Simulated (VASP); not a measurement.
# DyB12 (Fm-3m) in VASP: single point with PBEsol+U

Aim: the single point of DyB12 with PBEsol+U.

All numbers are computed with VASP 6.6.1; they aren't measurements. Logs are shortened: lines on timing, memory, paths and dates and some standing lists are left out, and cuts for length are marked.

**1. The cell of the first run**

The structure is cubic, space group Fm-3m (No. 225). Conventional cell: a = 7.487 Å, b = 7.487 Å, c = 7.487 Å, α = 90.00°, β = 90.00°, γ = 90.00°. Dy (site symmetry m-3m) has 24 B at 2.78 Å within 3.7 Å. B (site symmetry mm2) has 5 B at 1.72 to 1.79 Å within 2.3 Å.

**2. Single point, PBEsol+U, collinear spin, ferromagnetic start**

Contents of INCAR:

```
SYSTEM = DyB12
PREC = Accurate ; ENCUT = 520
EDIFF = 1E-6 ; ISMEAR = 0
SIGMA = 0.1 ; LREAL = .FALSE.
LASPH = .TRUE. ; NELM = 150
ALGO = Normal ; ISIF = 2
LWAVE = .FALSE. ; LCHARG = .TRUE.
ISPIN = 2 ; MAGMOM = 5 0 0 0 0 0 0 0 0 0 0 0 0
LORBIT = 11 ; LMAXMIX = 6
LDAU = .TRUE. ; LDAUTYPE = 2
LDAUL = 3 -1 ; LDAUU = 6 0
LDAUJ = 0 0 ; LDAUPRINT = 1
GGA = PS ; LELF = .TRUE.
LVHAR = .TRUE. ; NBANDS = 44
```

Contents of KPOINTS:

```
regular mesh
0
G
  4 4 4
  0 0 0
```

Contents of POSCAR:

```
DyB12
1.0
    0.0000000000      3.7435624000      3.7435624000
    3.7435624000      0.0000000000      3.7435624000
    3.7435624000      3.7435624000      0.0000000000
Dy B
1 12
Direct
    0.0000000000      0.0000000000      0.0000000000
    0.5000000000      0.5000000000      0.8379064400
    0.1620935600      0.5000000000      0.8379064400
    0.5000000000      0.1620935600      0.8379064400
    0.1620935600      0.8379064400      0.5000000000
    0.5000000000      0.8379064400      0.5000000000
    0.5000000000      0.8379064400      0.1620935600
    0.8379064400      0.1620935600      0.5000000000
    0.8379064400      0.5000000000      0.1620935600
    0.8379064400      0.5000000000      0.5000000000
    0.5000000000      0.5000000000      0.1620935600
    0.5000000000      0.1620935600      0.5000000000
    0.1620935600      0.5000000000      0.5000000000
```

Potentials or basis: VASP PAW PBE potentials, release 64 (Dy, B).

Launch:

```console
cat potpaw_PBE.64/Dy/POTCAR potpaw_PBE.64/B/POTCAR > POTCAR
mpirun -np 1 vasp_std > vasp.out
```

OUTCAR:

```text
SYSTEM = DyB12
   PREC = Accurate
   ENCUT = 520
   EDIFF = 1E-6
   ISMEAR = 0
   LREAL = .FALSE.
   LASPH = .TRUE.
   NELM = 150
   ISIF = 2
   ISPIN = 2
   LORBIT = 11
   GGA = PS

 ion  position               nearest neighbor table
   1  0.000  0.000  0.000-   3 2.78   4 2.78   5 2.78   7 2.78   8 2.78   9 2.78   5 2.78   6 2.78
                             8 2.78  10 2.78  12 2.78  13 2.78   2 2.78   3 2.78   9 2.78  10 2.78
   2  0.500  0.500  0.838-  11 1.72   4 1.79   6 1.79  10 1.79   3 1.79   1 2.78   1 2.78
   3  0.162  0.500  0.838-   9 1.72   4 1.79   5 1.79   2 1.79  13 1.79   1 2.78   1 2.78
   4  0.500  0.162  0.838-   7 1.72   3 1.79   2 1.79   8 1.79  12 1.79   1 2.78   1 2.78
   5  0.162  0.838  0.500-   8 1.72   6 1.79   7 1.79   3 1.79  13 1.79   1 2.78   1 2.78
   6  0.500  0.838  0.500-  12 1.72   5 1.79   7 1.79  10 1.79   2 1.79   1 2.78   1 2.78
   7  0.500  0.838  0.162-   4 1.72   5 1.79   6 1.79   9 1.79  11 1.79   1 2.78   1 2.78
   8  0.838  0.162  0.500-   5 1.72   4 1.79   9 1.79  10 1.79  12 1.79   1 2.78   1 2.78
   9  0.838  0.500  0.162-   3 1.72   7 1.79   8 1.79  10 1.79  11 1.79   1 2.78   1 2.78
  10  0.838  0.500  0.500-  13 1.72   6 1.79   8 1.79   9 1.79   2 1.79   1 2.78   1 2.78
  11  0.500  0.500  0.162-   2 1.72   7 1.79   9 1.79  12 1.79  13 1.79   1 2.78   1 2.78
  12  0.500  0.162  0.500-   6 1.72   4 1.79   8 1.79  11 1.79  13 1.79   1 2.78   1 2.78
  13  0.162  0.500  0.500-  10 1.72   5 1.79   3 1.79  11 1.79  12 1.79   1 2.78   1 2.78

  LATTYP: Found a face centered cubic cell.
 ALAT       =     7.4871248000

  Lattice vectors:

 A1 = (   0.0000000000,   3.7435624000,   3.7435624000)
 A2 = (   3.7435624000,   0.0000000000,   3.7435624000)
 A3 = (   3.7435624000,   3.7435624000,   0.0000000000)

Analysis of symmetry for initial positions (statically):
=====================================================================
 Subroutine PRICEL returns:
 Original cell was already a primitive cell.

 Routine SETGRP: Setting up the symmetry group for a
 face centered cubic supercell.

 Subroutine GETGRP returns: Found 48 space group operations
 (whereof 48 operations were pure point group operations)
 out of a pool of 48 trial point group operations.

The static configuration has the point symmetry O_h .

Analysis of symmetry for dynamics (positions and initial velocities):
[... 573 lines left out ...]
     39      12.0976      0.00000
     40      12.0976      0.00000
 Fermi energy:         5.5479318009

 spin component 2

 k-point     1 :       0.0000    0.0000    0.0000
  band No.  band energies     occupation
      1     -37.9296      1.00000
      2     -14.6435      1.00000
      3     -14.6435      1.00000
      4     -14.6435      1.00000
      5      -9.0581      1.00000
      6      -3.8771      1.00000
[... 333 lines left out ...]
     39      12.2034      0.00000
     40      12.2034      0.00000
 [bands above 40 left out]

------------------------ aborting loop because EDIFF is reached ----------------------------------------

  FORCE on cell =-STRESS in cart. coord.  units (eV):
  Direction    XX          YY          ZZ          XY          YZ          ZX
  --------------------------------------------------------------------------------------
  -------------------------------------------------------------------------------------
  Total       -1.2102369     -1.2102369     -1.2102369      0.0000000      0.0000000      0.0000000
  in kB      -18.4797349    -18.4797349    -18.4797349      0.0000000      0.0000000      0.0000000
  external PRESSURE =     -18.4797349 kB  Pullay stress =       0.0000000 kB

 VOLUME and BASIS-vectors are now :
 -----------------------------------------------------------------------------
  energy-cutoff  :      520.00
  volume of cell :      104.93
      direct lattice vectors                 reciprocal lattice vectors
     0.000000000  3.743562400  3.743562400    -0.133562619  0.133562619  0.133562619
     3.743562400  0.000000000  3.743562400     0.133562619 -0.133562619  0.133562619
     3.743562400  3.743562400  0.000000000     0.133562619  0.133562619 -0.133562619

 POSITION                                       TOTAL-FORCE (eV/Angst)
 -----------------------------------------------------------------------------------
      0.00000      0.00000      0.00000         0.000000      0.000000      0.000000
      5.00854      5.00854      3.74356        -0.098740     -0.098740      0.000000
      5.00854      3.74356      2.47859        -0.098740      0.000000      0.098740
      3.74356      5.00854      2.47859         0.000000     -0.098740      0.098740
      5.00854      2.47859      3.74356        -0.098740      0.098740      0.000000
      5.00854      3.74356      5.00854        -0.098740     -0.000000     -0.098740
      3.74356      2.47859      5.00854         0.000000      0.098740     -0.098740
      2.47859      5.00854      3.74356         0.098740     -0.098740      0.000000
      2.47859      3.74356      5.00854         0.098740      0.000000     -0.098740
      3.74356      5.00854      5.00854        -0.000000     -0.098740     -0.098740
      2.47859      2.47859      3.74356         0.098740      0.098740     -0.000000
      2.47859      3.74356      2.47859         0.098740     -0.000000      0.098740
      3.74356      2.47859      2.47859        -0.000000      0.098740      0.098740
 -----------------------------------------------------------------------------------
    total drift:                               -0.000000     -0.000000     -0.000000

  FREE ENERGIE OF THE ION-ELECTRON SYSTEM (eV)
  ---------------------------------------------------
  free  energy   TOTEN  =       -94.0134529487 eV

  energy  without entropy=      -93.9855657997  energy(sigma->0) =      -93.99950937

 total charge

# of ion       s       p       d       f       tot
--------------------------------------------------
    1        2.071   5.900   0.607   9.340  17.918
    2        0.693   1.298   0.000   0.000   1.991
    3        0.693   1.298   0.000   0.000   1.991
    4        0.693   1.298   0.000   0.000   1.991
    5        0.693   1.298   0.000   0.000   1.991
    6        0.693   1.298   0.000   0.000   1.991
    7        0.693   1.298   0.000   0.000   1.991
    8        0.693   1.298   0.000   0.000   1.991
    9        0.693   1.298   0.000   0.000   1.991
   10        0.693   1.298   0.000   0.000   1.991
   11        0.693   1.298   0.000   0.000   1.991
   12        0.693   1.298   0.000   0.000   1.991
   13        0.693   1.298   0.000   0.000   1.991
--------------------------------------------------
tot         10.392  21.471   0.607   9.340  41.809

 magnetization (x)

# of ion       s       p       d       f       tot
--------------------------------------------------
    1        0.001  -0.053   0.008   4.558   4.514
    2       -0.001  -0.010   0.000   0.000  -0.010
    3       -0.001  -0.010   0.000   0.000  -0.010
    4       -0.001  -0.010   0.000   0.000  -0.010
    5       -0.001  -0.010   0.000   0.000  -0.010
    6       -0.001  -0.010   0.000   0.000  -0.010
    7       -0.001  -0.010   0.000   0.000  -0.010
    8       -0.001  -0.010   0.000   0.000  -0.010
    9       -0.001  -0.010   0.000   0.000  -0.010
   10       -0.001  -0.010   0.000   0.000  -0.010
   11       -0.001  -0.010   0.000   0.000  -0.010
   12       -0.001  -0.010   0.000   0.000  -0.010
   13       -0.001  -0.010   0.000   0.000  -0.010
--------------------------------------------------
tot         -0.005  -0.168   0.008   4.558   4.393
```

OSZICAR:

```text
N       E                     dE             d eps       ncg     rms          rms(c)
DAV:   1     0.317303837747E+03    0.31730E+03   -0.21817E+04  2192   0.531E+03
DAV:   2    -0.506991418689E+02   -0.36800E+03   -0.32838E+03  2248   0.753E+02
[... 49 lines left out ...]
DAV:  52    -0.940134667553E+02   -0.19871E-04   -0.10881E-04  2016   0.408E-01    0.268E-01
DAV:  53    -0.940134684320E+02   -0.16768E-05   -0.13439E-05  2340   0.388E-02    0.106E-01
DAV:  54    -0.940134573602E+02    0.11072E-04   -0.23906E-05  1696   0.198E-01    0.468E-02
DAV:  55    -0.940134545611E+02    0.27991E-05   -0.54421E-06  2036   0.950E-02    0.512E-02
DAV:  56    -0.940134529748E+02    0.15863E-05   -0.42537E-06  1396   0.638E-02    0.443E-02
DAV:  57    -0.940134529487E+02    0.26142E-07   -0.19747E-06  1136   0.319E-02
   1 F= -.94013453E+02 E0= -.93999509E+02  d E =-.278871E-01  mag=     4.3750
```

It took 3.7 min on 1 thread of Intel Xeon 6975P-C (Granite Rapids), shared host; peak memory 0.33 GiB.

Results:

* Free energy: -94.0135 eV
* Pressure: -1.8 GPa
* Largest force: 0.140 eV/Å
* Net moment: 4.37 μB per cell
* Site moments: Dy +4.51; B -0.01 μB
* Valence electrons inside the program's atomic spheres: Dy 17.92; B 1.99

Forces on the atoms (eV/Å):
```
Dy   0.000  0.000  0.000
B   -0.099 -0.099  0.000
B   -0.099  0.000  0.099
B    0.000 -0.099  0.099
B   -0.099  0.099  0.000
B   -0.099  0.000 -0.099
B    0.000  0.099 -0.099
B    0.099 -0.099  0.000
B    0.099  0.000 -0.099
B    0.000 -0.099 -0.099
B    0.099  0.099  0.000
B    0.099  0.000  0.099
B    0.000  0.099  0.099
```

Eigenvalues of the final occupation matrices:
```
    site  spin  trace                         eigenvalues
site 1 f     1   6.96  0.99 0.99 0.99 0.99 0.99 0.99 0.99
site 1 f     2   2.40  0.00 0.01 0.01 0.01 0.79 0.79 0.79
```

Caveat: the k points lie up to 0.36 Å⁻¹ apart; the magnetic or orbital state may not be the lowest; the PAW data sets were made with another functional, which shifts forces and pressure a little; spin-orbit coupling is left out, which moves the levels of the heavy elements. The state reached can hang on the start; a lower one may exist.
